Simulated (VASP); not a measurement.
# LaS (Fm-3m) in VASP: notebook

Runs on LaS. Level: r2SCAN. Tasks: single point, relaxation of cell and atoms.

All numbers are computed with VASP 6.6.1; they aren't measurements. Logs are shortened: lines on timing, memory, paths and dates and some standing lists are left out, and cuts for length are marked.

## (1) The cell of the first run

Symmetry: Fm-3m, No. 225, cubic system. Conventional cell: a = 5.473 Å, b = 5.473 Å, c = 5.473 Å, α = 90.00°, β = 90.00°, γ = 90.00°. La (site symmetry m-3m) has 6 S at 2.74 Å within 3.6 Å. S (site symmetry m-3m) has 6 La at 2.74 Å within 3.6 Å.

## (2) Single point, r2SCAN

POSCAR

```
LaS
1.0
    3.8697331918      0.0000000000      0.0000000000
    1.9348665959      3.3512872499      0.0000000000
    1.9348665959      1.1170957500      3.1596239202
La S
1 1
Direct
    0.0000000000      0.0000000000      0.0000000000
    0.5000000000      0.5000000000      0.5000000000
```

INCAR.step1

```
SYSTEM = LaS
PREC = Accurate
ENCUT = 520
ISMEAR = 1
SIGMA = 0.1
LREAL = .False.
LASPH = .True.
NELM = 100
NBANDS = 16
GGA = PE
ALGO = Normal
EDIFF = 1E-4
LWAVE = .True.
LCHARG = .False.
```

INCAR.step2

```
SYSTEM = LaS
PREC = Accurate
ENCUT = 520
EDIFF = 1E-6
ISMEAR = 1
SIGMA = 0.1
LREAL = .False.
LASPH = .True.
NELM = 100
ALGO = Normal
ISIF = 2
LWAVE = .False.
LCHARG = .True.
METAGGA = R2SCAN
LMIXTAU = .True.
LELF = .True.
LVHAR = .True.
NBANDS = 16
ISTART = 1
```

KPOINTS

```
Automatic mesh
0
Gamma
  7 7 7
  0 0 0
```

Potentials or basis: VASP PAW PBE potentials, release 64 (La, S).

Launch:

```
$ cat potpaw_PBE.64/La/POTCAR potpaw_PBE.64/S/POTCAR > POTCAR
$ cp INCAR.step1 INCAR
$ mpirun -np 1 vasp_std > vasp.out
$ cp INCAR.step2 INCAR
$ mpirun -np 1 vasp_std > vasp.out
```

OUTCAR:

```text
SYSTEM = LaS
   PREC = Accurate
   ENCUT = 520
   EDIFF = 1E-6
   ISMEAR = 1
   LREAL = .False.
   LASPH = .True.
   NELM = 100
   ISIF = 2
   METAGGA = R2SCAN
   ISTART = 1

 ion  position               nearest neighbor table
   1  0.000  0.000  0.000-   2 2.74   2 2.74   2 2.74   2 2.74   2 2.74   2 2.74
   2  0.500  0.500  0.500-   1 2.74   1 2.74   1 2.74   1 2.74   1 2.74   1 2.74

  LATTYP: Found a face centered cubic cell.
 ALAT       =     5.4726291625

  Lattice vectors:

 A1 = (   3.8697331918,   0.0000000000,   0.0000000000)
 A2 = (   1.9348665959,   3.3512872499,   0.0000000000)
 A3 = (   1.9348665959,   1.1170957500,   3.1596239202)

Analysis of symmetry for initial positions (statically):
=====================================================================
 Subroutine PRICEL returns:
 Original cell was already a primitive cell.

 Routine SETGRP: Setting up the symmetry group for a
 face centered cubic supercell.

 Subroutine GETGRP returns: Found 48 space group operations
 (whereof 48 operations were pure point group operations)
 out of a pool of 48 trial point group operations.

The static configuration has the point symmetry O_h .

Analysis of symmetry for dynamics (positions and initial velocities):
=====================================================================
 Subroutine PRICEL returns:
 Original cell was already a primitive cell.

 Routine SETGRP: Setting up the symmetry group for a
 face centered cubic supercell.

 Subroutine GETGRP returns: Found 48 space group operations
 (whereof 48 operations were pure point group operations)
 out of a pool of 48 trial point group operations.

The dynamic configuration has the point symmetry O_h .

 Subroutine INISYM returns: Found 48 space group operations
 (whereof 48 operations are pure point group operations),
 and found     1 'primitive' translations

----------------------------------------------------------------------------------------

                                     Primitive cell

  volume of cell :      40.9759

  direct lattice vectors                    reciprocal lattice vectors
     3.869733192  0.000000000  0.000000000     0.258415749 -0.149196402 -0.105497788
     1.934866596  3.351287250  0.000000000     0.000000000  0.298392804 -0.105497788
     1.934866596  1.117095750  3.159623920     0.000000000  0.000000000  0.316493363

  length of vectors
     3.869733192  3.869733192  3.869733192     0.316493363  0.316493363  0.316493363

  position of ions in fractional coordinates (direct lattice)
     0.000000000  0.000000000  0.000000000
     0.500000000  0.500000000  0.500000000

  ion indices of the primitive-cell ions
   primitive index   ion index
                 1           1
                 2           2

----------------------------------------------------------------------------------------

 KPOINTS: Automatic mesh

Automatic generation of k-mesh.
 Grid dimensions read from file:
 generate k-points for:    7    7    7

 Generating k-lattice:

  Cartesian coordinates                     Fractional coordinates (reciprocal lattice)
     0.036916536 -0.021313772 -0.015071113     0.142857143  0.000000000  0.000000000
     0.000000000  0.042627543 -0.015071113     0.000000000  0.142857143 -0.000000000
     0.000000000  0.000000000  0.045213338     0.000000000  0.000000000  0.142857143

  Length of vectors
     0.045213338  0.045213338  0.045213338

  Shift w.r.t. Gamma in fractional coordinates (k-lattice)
     0.000000000  0.000000000  0.000000000

 Subroutine IBZKPT returns following result:
 ===========================================

 Found     20 irreducible k-points:

 Following reciprocal coordinates:
            Coordinates               Weight
  0.000000  0.000000  0.000000      1.000000
  0.142857 -0.000000  0.000000      8.000000
  0.285714  0.000000  0.000000      8.000000
  0.428571  0.000000  0.000000      8.000000
  0.142857  0.142857  0.000000      6.000000
  0.285714  0.142857  0.000000     24.000000
[... 12 lines left out ...]
 -0.428571  0.428571  0.142857     24.000000
 -0.285714  0.428571  0.142857     24.000000
   k-points           NKPTS =     20   k-points in BZ     NKDIM =     20   number of bands    NBANDS=     16
   number of dos      NEDOS =    301   number of ions     NIONS =      2
   total plane-waves  NPLWV =  27000
   dimension x,y,z NGX =    30 NGY =   30 NGZ =   30
   dimension x,y,z NGXF=    60 NGYF=   60 NGZF=   60
   ions per type =               1   1
   NGX,Y,Z   is equivalent  to a cutoff of  12.89, 12.89, 12.89 a.u.
   NGXF,Y,Z  is equivalent  to a cutoff of  25.78, 25.78, 25.78 a.u.
 SYSTEM =  LaS
   PREC   = accura    normal or accurate (medium, high low for compatibility)
   ISTART =      1    job   : 0-new  1-cont  2-samecut
   ICHARG =      0    charge: 1-file 2-atom 10-const
   ISPIN  =      1    spin polarized calculation?
   LNONCOLLINEAR =      F non collinear calculations
   LSORBIT =      F    spin-orbit coupling
   LASPH  =      T    aspherical Exc in radial PAW
   ENCUT  =  520.0 eV  38.22 Ry    6.18 a.u.   7.20  7.20  7.20*2*pi/ulx,y,z
   NELM   =    100;   NELMIN=  2; NELMDL=  0     # of ELM steps
   EDIFF  = 0.1E-05   stopping-criterion for ELM
   LREAL  =      F    real-space projection
   EDIFFG = 0.1E-04   stopping-criterion for IOM
   NSW    =      0    number of steps for IOM
   IBRION =     -1    ionic relax: 0-MD 1-quasi-New 2-CG
   NFREE  =      0    steps in history (QN), initial steepest desc. (CG)
   ISIF   =      2    stress and relaxation
   ISYM   =      2    0-nonsym 1-usesym 2-fastsym
   POTIM  = 0.5000    time-step for ionic-motion
   TEBEG  =    0.0;   TEEND  =   0.0 temperature during run
   PSTRESS=    0.0 pullay stress
   NELECT =      17.0000    total number of electrons
   NUPDOWN=      -1.0000    fix difference up-down
   EMIN   =  10.00;   EMAX   =-10.00  energy-range for DOS
   EFERMI =   0.00;   METHOD = LEGACY
   ISMEAR =     1;   SIGMA  =   0.10  broadening in eV -4-tet -1-fermi 0-gaus
   EFERMI_NEDOS =   21; number of points for ismear=-14 and -15
   IALGO  =     38    algorithm
   IMIX   =      4    mixing-type and parameters
     AMIX     =   0.40;   BMIX     =  1.00
     AMIX_MAG =   1.60;   BMIX_MAG =  1.00
  volume/ion in A,a.u.               =      20.49       138.26
  Fermi-wavevector in a.u.,A,eV,Ry     =   1.220998  2.307353 20.284072  1.490837
  Thomas-Fermi vector in A             =   2.356196
   LORBIT       =      0    0 simple, 1 ext, 2 COOP (PROOUT), +10 PAW based schemes
   METAGGA = R2SCAN    functional components
   LHFCALC =     F    Hartree Fock is set to
   AEXX    =    0.0000 exact exchange contribution
   IVDW    =     0    specifies the selected vdW correction
   LEPSILON=     F    determine dielectric tensor
   LRPA    =     F    only Hartree local field effects (RPA)
 non-spin polarized calculation
 Methfessel and Paxton  Order N= 1 SIGMA  =   0.10
  energy-cutoff  :      520.00
  volume of cell :       40.98
 maximum number of plane-waves:      1117
 NGX is ok and might be reduce to    30
   NGX = 15   NGY = 15   NGZ = 15

 number of electron      16.9999999 magnetization

 Free energy of the ion-electron system (eV)
  ---------------------------------------------------
  ext. energy  EPLUGINS =         0.00000000
  ---------------------------------------------------
  free energy    TOTEN  =       -41.86162719 eV

  energy without entropy =      -41.86159419  energy(sigma->0) =      -41.86161619

 E-fermi :  11.3870     XC(G=0): -11.6184

 val. band max:       11.3600648281   @ k =   0.0000   0.0000   0.0000
 cond. band min:      11.4503979031   @ k =  -0.2857   0.4286   0.1429
 fundamental gap:      0.0903330750
 Fermi energy:        11.3870218728

 k-point     1 :       0.0000    0.0000    0.0000
  band No.  band energies     occupation
      1     -22.4812      2.00000
      2      -5.4461      2.00000
      3      -5.4461      2.00000
      4      -5.4461      2.00000
      5      -3.7234      2.00000
      6       7.6285      2.00000
[... 8 lines left out ...]
     15      14.6620      0.00000
     16      14.6620      0.00000

 k-point     2 :       0.1429   -0.0000    0.0000
  band No.  band energies     occupation
      1     -22.4419      2.00000
      2      -6.2455      2.00000
      3      -5.4632      2.00000
      4      -5.4632      2.00000
      5      -2.8888      2.00000
      6       6.9251      2.00000
[... 8 lines left out ...]
     15      14.6673      0.00000
     16      14.7136      0.00000

 k-point     3 :       0.2857    0.0000    0.0000
  band No.  band energies     occupation
      1     -22.3514      2.00000
      2      -7.2822      2.00000
      3      -5.5004      2.00000
      4      -5.5004      2.00000
      5      -1.7542      2.00000
      6       5.6657      2.00000
[... 8 lines left out ...]
     15      14.6790      0.00000
     16      14.9057      0.00000

 k-point     4 :       0.4286    0.0000    0.0000
  band No.  band energies     occupation
      1     -22.2767      2.00000
      2      -7.8899      2.00000
      3      -5.5293      2.00000
      4      -5.5293      2.00000
      5      -1.0345      2.00000
      6       4.7953      2.00000
[... 8 lines left out ...]
     15      14.6885      0.00000
     16      15.2797      0.00000
[... 248 lines left out ...]
 k-point    18 :      -0.4286    0.2857    0.1429
  band No.  band energies     occupation
      1     -22.2351      2.00000
      2      -7.4201      2.00000
      3      -6.1051      2.00000
      4      -5.7825      2.00000
      5      -2.0029      2.00000
      6       5.5257      2.00000
[... 8 lines left out ...]
     15      14.5487      0.00000
     16      15.1952      0.00000

 k-point    19 :      -0.4286    0.4286    0.1429
  band No.  band energies     occupation
      1     -22.2143      2.00000
      2      -6.9455      2.00000
      3      -6.1914      2.00000
      4      -6.1486      2.00000
      5      -2.8783      2.00000
      6       6.4430      2.00000
[... 8 lines left out ...]
     15      14.4964      0.00000
     16      15.1384      0.00000

 k-point    20 :      -0.2857    0.4286    0.1429
  band No.  band energies     occupation
      1     -22.2071      2.00000
      2      -6.9482      2.00000
      3      -6.5019      2.00000
      4      -6.0630      2.00000
      5      -2.4635      2.00000
      6       5.7816      2.00000
[... 8 lines left out ...]
     15      14.5030      0.00000
     16      15.1773      0.00000

------------------------ aborting loop because EDIFF is reached ----------------------------------------

  FORCE on cell =-STRESS in cart. coord.  units (eV):
  Direction    XX          YY          ZZ          XY          YZ          ZX
  --------------------------------------------------------------------------------------
  -------------------------------------------------------------------------------------
  Total        7.5332448      7.5332448      7.5332448     -0.0000000      0.0000000      0.0000000
  in kB      294.5537748    294.5537748    294.5537748     -0.0000000      0.0000000      0.0000000
  external PRESSURE =     294.5537748 kB  Pullay stress =       0.0000000 kB

 VOLUME and BASIS-vectors are now :
 -----------------------------------------------------------------------------
  energy-cutoff  :      520.00
  volume of cell :       40.98
      direct lattice vectors                 reciprocal lattice vectors
     3.869733192  0.000000000  0.000000000     0.258415749 -0.149196402 -0.105497788
     1.934866596  3.351287250  0.000000000     0.000000000  0.298392804 -0.105497788
     1.934866596  1.117095750  3.159623920     0.000000000  0.000000000  0.316493363

 POSITION                                       TOTAL-FORCE (eV/Angst)
 -----------------------------------------------------------------------------------
      0.00000      0.00000      0.00000         0.000000      0.000000      0.000000
      3.86973      2.23419      1.57981        -0.000000     -0.000000      0.000000
 -----------------------------------------------------------------------------------
    total drift:                                0.000000      0.000000     -0.000000

  FREE ENERGIE OF THE ION-ELECTRON SYSTEM (eV)
  ---------------------------------------------------
  free  energy   TOTEN  =       -41.8616271923 eV

  energy  without entropy=      -41.8615941880  energy(sigma->0) =      -41.86161619
```

It took 70 s on 1 thread of Intel Xeon Platinum 8375C at 2.90GHz (Ice Lake), shared host; peak memory 0.18 GiB.

Results:

```yaml
Free_energy: -41.8616 eV
Pressure: 29.5 GPa
Band_gap_on_the_k_mesh: zero (an odd number of electrons rules out a gap without spin polarisation)
```

Caveat: the cell stands under pressure; the PAW data sets were made with another functional, which shifts forces and pressure a little; spin-orbit coupling is left out, which moves the levels of the heavy elements.

## (3) Relaxation of cell and atoms, r2SCAN, target pressure 30 GPa, at which the enthalpy is minimised

This run uses another cell than the first one, of 25.08 Å³/atom.

POSCAR

```
LaS
1.0
    4.1394030000      0.0000000000      0.0000000000
    2.0697015000      3.5848281545      0.0000000000
    2.0697015000      1.1949427182      3.3798083966
La S
1 1
Direct
    0.0000000000      0.0000000000      0.0000000000
    0.5000000000      0.5000000000      0.5000000000
```

INCAR.step1

```
SYSTEM = LaS
ALGO = Normal
EDIFF = 1E-4
ENCUT = 600
GGA = PE
ISMEAR = 1
LASPH = .True.
LCHARG = .False.
LREAL = .False.
LWAVE = .True.
NELM = 80
PREC = Accurate
SIGMA = 0.1
```

INCAR.step2

```
SYSTEM = LaS
ALGO = Normal
EDIFF = 1E-7
EDIFFG = -0.01
ENCUT = 600
IBRION = 2
ISIF = 3
ISMEAR = 1
ISTART = 1
LASPH = .True.
LCHARG = .False.
LMIXTAU = .True.
LREAL = .False.
LWAVE = .False.
METAGGA = R2SCAN
NELM = 80
NSW = 80
PREC = Accurate
PSTRESS = 300.0
SIGMA = 0.1
```

KPOINTS

```
k-points
0
Gamma
  7 7 7
  0 0 0
```

Potentials or basis: VASP PAW PBE potentials, release 64 (La, S).

Launch:

```
$ cat potpaw_PBE.64/La/POTCAR potpaw_PBE.64/S/POTCAR > POTCAR
$ cp INCAR.step1 INCAR
$ mpirun -np 1 vasp_std > vasp.out
$ cp INCAR.step2 INCAR
$ mpirun -np 1 vasp_std > vasp.out
```

Run time: 16 min. Hardware: 1 thread of Intel Xeon Platinum 8375C at 2.90GHz (Ice Lake), shared host; peak memory 0.27 GiB.

It converged, with:

```yaml
Free_energy: -41.8439 eV
Relaxed_volume: 20.43 Å³/atom
Relaxed_cell: a = 3.866 Å, b = 3.866 Å, c = 3.866 Å, α = 60.00°, β = 60.00°, γ = 60.00°
Space_group_after_relaxing_to_0.1_Å: Fm-3m (No. 225)
Energy_change_on_relaxing_the_run_minimises_the_enthalpy: +385.8 meV/atom
Ionic_steps: 16
Pressure_after_relaxing: 30.0 GPa
Band_gap_on_the_k_mesh: zero (an odd number of electrons rules out a gap without spin polarisation)
```

The path:
| step | energy change (eV) | largest force (eV/Å) | pressure (GPa) | volume (Å³) |
| --- | --- | --- | --- | --- |
| 1 | 0.0000 | 0.0000 | 1.38 | 50.15 |
| 2 | 12.6804 | 0.0000 | 248.84 | 24.16 |
| 3 | 0.3703 | 0.0000 | 18.63 | 43.55 |
| 4 | 0.6459 | 0.0000 | 26.65 | 41.58 |
| 5 | 0.7754 | 0.0000 | 30.10 | 40.85 |
| 6 | 0.7432 | 0.0000 | 29.25 | 41.02 |
| 7 | 0.7451 | 0.0000 | 29.30 | 41.01 |
| 8 | 0.7508 | 0.0000 | 29.45 | 40.98 |
| 9 | 0.7509 | 0.0000 | 29.45 | 40.98 |
| 10 | 0.7512 | 0.0000 | 29.45 | 40.98 |
| 11 | 0.7517 | 0.0000 | 29.48 | 40.98 |
| 12 | 0.7527 | 0.0000 | 29.51 | 40.97 |
| 13 | 0.7549 | 0.0000 | 29.56 | 40.96 |
| 14 | 0.7592 | 0.0000 | 29.68 | 40.94 |
| 15 | 0.7678 | 0.0000 | 29.90 | 40.89 |
| 16 | 0.7715 | 0.0000 | 30.00 | 40.87 |

Final structure:
```yaml
crystal:
  lattice:
    - [3.86637, 0.00000, 0.00000]
    - [1.93319, 3.34838, 0.00000]
    - [1.93319, 1.11613, 3.15688]
  atoms:
    - { symbol: La, position: [0.00000, 0.00000, 0.00000] }
    - { symbol: S, position: [0.50000, 0.50000, 0.50000] }
```

Levels at points of the mesh, in eV from the Fermi level:
```csv
k point,band 7,band 8,band 9,band 10,band 11,band 12
"(0.00, 0.00, 0.00)",-3.76,-3.76,-0.03,-0.03,-0.03,1.24
```

Caveat: the cell is relaxed towards a set pressure, so the run minimises the enthalpy, not the energy; the volume moved by over 15 % at a fixed basis, so the end points are rough; the PAW data sets were made with another functional, which shifts forces and pressure a little; spin-orbit coupling is left out, which moves the levels of the heavy elements.
